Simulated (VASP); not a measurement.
Set up this calculation in VASP 6.6.1, as the native input.

| Property | Result |
| --- | --- |
| Task | single point |
| Functional | PBEsol |
| Potentials or basis | VASP PAW PBE potentials, release 64 (La, S) |
| Cutoff | 520 eV |
| k mesh | 8 × 8 × 8 |
| Occupations | fermi-dirac, width 0.15 eV |
| Spin | no spin polarisation |
| Dipole correction | no |
| Further INCAR settings | ALGO = Normal; EDIFF = 1e-07; NBANDS = 16 |

The structure of LaS lies in POSCAR:

```
LaS
1.0
    0.0000000000      2.9511911797      2.9511911797
    2.9511911797      0.0000000000      2.9511911797
    2.9511911797      2.9511911797      0.0000000000
La S
1 1
Direct
    0.0000000000      0.0000000000      0.0000000000
    0.5000000000      0.5000000000      0.5000000000
```

The input as run:

INCAR

```
ALGO     = Normal         # electronic algorithm
EDIFF    = 1E-7           # SCF threshold, eV
ENCUT    = 520            # plane-wave cutoff, eV
GGA      = PS             # functional
ISIF     = 2              # what is computed and relaxed
ISMEAR   = -1             # smearing method
LASPH    = True           # aspherical terms in the spheres
LCHARG   = True           # write CHGCAR
LELF     = True           # ELF
LREAL    = False          # projectors in reciprocal space
LVHAR    = True         
LWAVE    = False          # write WAVECAR
NBANDS   = 16             # bands
NELM     = 80             # most SCF steps
PREC     = Accurate       # precision mode
SIGMA    = 0.15           # smearing width, eV
```

KPOINTS

```
k-points
0
Gamma
  8 8 8
```

Potentials or basis: VASP PAW PBE potentials, release 64 (La, S).

Run with:

```bash
$ cat potpaw_PBE.64/La/POTCAR potpaw_PBE.64/S/POTCAR > POTCAR
$ mpirun -np 1 vasp_std > vasp.out
```

Results of the run:

The pressure is -3.9 GPa.

Caveat: the PAW data sets were made with another functional, which shifts forces and pressure a little.

Wall time 31 s on 1 thread of Intel(R) Xeon(R) Platinum 8259CL CPU @ 2.50GHz (Skylake/Cascade Lake), with other jobs on the host, peak memory 0.19 GiB.
